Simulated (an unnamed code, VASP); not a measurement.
# H4C6Br2O (P2_1/c) in two plane-wave programs, part 2 of 2

Aim: how closely do two programs agree when they are given the same cell, functional and k mesh? Of the first pair: The structure shown is the start of the unnamed-code relaxation below; VASP solves that cell, so the two are compared at the walk's first step.

VASP 6.6.1 and the unnamed code.

So far. Step 3 (VASP: single point, PBE with D4, start cell, pair 1): The run ends at a pressure of 1.30 GPa, with forces up to 2.7 eV/Å.

## (6) VASP: single point, PBE with D4, relaxed cell, pair 2

Level of this step: PBE with D4; plane waves and PAW (H, C, Br, O) (VASP).

The same cell, functional and mesh now go to VASP, with its own data sets.

Contents of INCAR:

```
SYSTEM = H4C6Br2O
PREC = Accurate
ENCUT = 600
EDIFF = 1E-06
NELM = 120
ISMEAR = 0
SIGMA = 0.01
LREAL = Auto
ALGO = Normal
GGA = PE
IVDW = 13
NBANDS = 264
LORBIT = 11
LWAVE = .FALSE.
LCHARG = .FALSE.
ISIF = 2
LASPH = .TRUE.
GGA_COMPAT = .FALSE.
EFERMI = MIDGAP
NCORE = 2
```

Contents of POSCAR:

```
H4C6Br2O
1.0
   11.1056250000      0.0002410000     -0.0593030000
    0.0001810000      8.5909750000     -0.0002180000
   -0.3560280000     -0.0003920000     14.8154170000
H C Br O
32 48 16 8
Direct
    0.7850600000      0.0704700000      0.7535800000
    0.2151400000      0.3207100000      0.7460000000
    0.2149400000      0.4297000000      0.2461400000
    0.7853600000      0.1796000000      0.2540300000
    0.5364800000      0.3489400000      0.5922700000
    0.4635400000      0.0986400000      0.9071900000
    0.4634400000      0.1511800000      0.4074700000
    0.5367500000      0.4007700000      0.0925000000
    0.5125200000      0.2833500000      0.7447200000
    0.4873100000      0.0332100000      0.7548200000
    0.4875000000      0.2167900000      0.2550900000
    0.5126200000      0.4666700000      0.2448700000
    0.8869700000      0.2387500000      0.4911800000
    0.1134800000      0.4891000000      0.0084700000
    0.1131900000      0.2620300000      0.5087300000
    0.8871200000      0.0115700000      0.9915200000
    0.7855900000      0.5709200000      0.7542500000
    0.2146200000      0.8204300000      0.7460300000
    0.2148500000      0.9292100000      0.2459200000
    0.7852900000      0.6792800000      0.2537900000
    0.5367200000      0.8490300000      0.5929800000
    0.4637700000      0.5994700000      0.9071100000
    0.4637200000      0.6509600000      0.4071700000
    0.5368200000      0.9010200000      0.0927200000
    0.5127100000      0.7833900000      0.7452400000
    0.4878900000      0.5335300000      0.7549400000
    0.4877400000      0.7167200000      0.2548400000
    0.5126900000      0.9667500000      0.2450700000
    0.8871800000      0.7392100000      0.4917300000
    0.1131100000      0.9888200000      0.0085200000
[... 68 atom lines left out ...]
    0.4284300000      0.3048200000      0.2516400000
    0.5717400000      0.0548300000      0.2485100000
    0.5718700000      0.6954100000      0.7487100000
    0.4283600000      0.9450000000      0.7514900000
    0.4286400000      0.8047600000      0.2514400000
    0.5717300000      0.5546900000      0.2482300000
```

Contents of KPOINTS:

```
Automatic mesh
0
Gamma
1 1 1
0 0 0
```

PAW data sets: H, C, Br and O (PBE family, release 64).

Started as:

```
> mpirun -np 8 vasp_gam
```

What it wrote:

```text
[banner, memory and clock lines left out]
running    8 mpi-ranks, on    1 nodes
[...]
|                                                                             |
|           W    W    AA    RRRRR   N    N  II  N    N   GGGG   !!!           |
|           W    W   A  A   R    R  NN   N  II  NN   N  G    G  !!!           |
|           W    W  A    A  R    R  N N  N  II  N N  N  G       !!!           |
|           W WW W  AAAAAA  RRRRR   N  N N  II  N  N N  G  GGG   !            |
|           WW  WW  A    A  R   R   N   NN  II  N   NN  G    G                |
|           W    W  A    A  R    R  N    N  II  N    N   GGGG   !!!           |
|                                                                             |
|     Inconsistent Bravais lattice types found for crystalline and            |
|     reciprocal lattice:                                                     |
|                                                                             |
|        Crystalline: simple monoclinic                                       |
[...]
|                                                                             |
|     Suggested SOLUTIONS:                                                    |
|      ) Refine the lattice parameters of your structure,                     |
|      ) and/or try changing SYMPREC.                                         |
|                                                                             |

 LDA part: xc-table for (Slater+PW92), standard interpolation
 POSCAR, INCAR and KPOINTS ok, starting setup
[...]
entering main loop
       N       E                     dE             d eps       ncg     rms          rms(c)
DAV:   1     0.386890888140E+04    0.38689E+04   -0.21031E+05   528   0.152E+03
DAV:   2    -0.132577753039E+03   -0.40015E+04   -0.38030E+04   824   0.317E+02
DAV:   3    -0.667150358520E+03   -0.53457E+03   -0.52774E+03   632   0.124E+02
DAV:   4    -0.684720681908E+03   -0.17570E+02   -0.17488E+02   640   0.238E+01
[...]
DAV:  15    -0.629270450177E+03   -0.31450E-04   -0.80213E-05   592   0.187E-02    0.271E-02
DAV:  16    -0.629270449037E+03    0.11404E-05   -0.22068E-05   616   0.987E-03    0.131E-02
DAV:  17    -0.629270448808E+03    0.22903E-06   -0.38482E-06   544   0.442E-03
   1 F= -.64005792E+03 E0= -.64005792E+03  d E =0.000000E+00
```

Hardware: 8 MPI ranks of AMD EPYC 7R43 (Zen 3), shared host.

OUTCAR, selected parts (step 6):

```text
  FREE ENERGIE OF THE ION-ELECTRON SYSTEM (eV)
  ---------------------------------------------------
  free  energy   TOTEN  =      -640.0579192640 eV

  energy  without entropy=     -640.0579192640  energy(sigma->0) =     -640.05791926
```

The run ends at a pressure of 0.00 GPa, with forces up to 0.13 eV/Å.

## (7) Differences

What differs besides the data sets and the points named for the pairs above, as far as they apply: the cutoff is 420 eV in the unnamed code and 600 eV in VASP (PREC = Accurate, projectors in real space). Total energies have different zeros and are not compared.

Both answers:

```tsv
quantity	unnamed code	VASP	difference
pressure (GPa)	-0.02	0.00	-0.02
gap on the k mesh (eV)	3.724	3.723	+0.001
```

Forces on 8 of the 104 atoms, those with the largest forces and the largest differences (eV/Å; atoms numbered as in POSCAR):

```tsv
atom	unnamed code x, y, z	VASP x, y, z
C59	0.012, -0.003, -0.006	-0.090, 0.006, 0.079
C60	-0.014, -0.005, 0.006	0.089, 0.007, -0.076
O97	0.007, -0.006, -0.004	-0.071, -0.057, 0.081
O99	-0.007, 0.008, 0.004	0.069, 0.059, -0.081
O100	0.008, 0.009, -0.003	-0.072, 0.057, 0.082
O101	0.011, -0.008, -0.005	-0.068, -0.057, 0.081
O103	-0.008, 0.008, 0.004	0.075, 0.055, -0.082
O104	0.008, 0.008, -0.004	-0.074, 0.056, 0.084
```

The forces differ by 35 meV/Å r.m.s., where the r.m.s. force is 0.005 eV/Å in the unnamed code and 0.033 eV/Å in VASP: the atoms lie near their places of rest in the unnamed code, so a percentage would say little (all taken over all components). A gap on the mesh is an upper bound, since the band edges may lie between its points.

## (8) Outcome

```
r.m.s. force difference (single point, PBE with D4, start cell, pair 1)   : 6.1 % of the r.m.s. force
r.m.s. force difference (single point, PBE with D4, relaxed cell, pair 2) : 35 meV/Å
```

**Reading.** The r.m.s. force difference is 35 meV/Å (single point, PBE with D4, relaxed cell, pair 2), beyond the 12 meV/Å picked in this series as the mark of a large difference. What causes the difference of the single point, PBE with D4, start cell, pair 1 pair stays open here. What causes the difference of the single point, PBE with D4, relaxed cell, pair 2 pair stays open here. How closely two codes agree says nothing of how well the functional describes the real material.

[Lines on the potential files, build, host, timing and source positions are cut from VASP's logs without a mark.]

[Logs are printed without paths, hosts, clocks, repeated set-up lines and the standing remarks that a program may print on its own settings, such as how far it seeks lower states.]

[Hosts, paths, dates, database ids (printed as entryN), source tags and the programs' standing remarks are cut or masked in the printed files.]

[VASP runs that did not converge can be left out without a line of their own.]
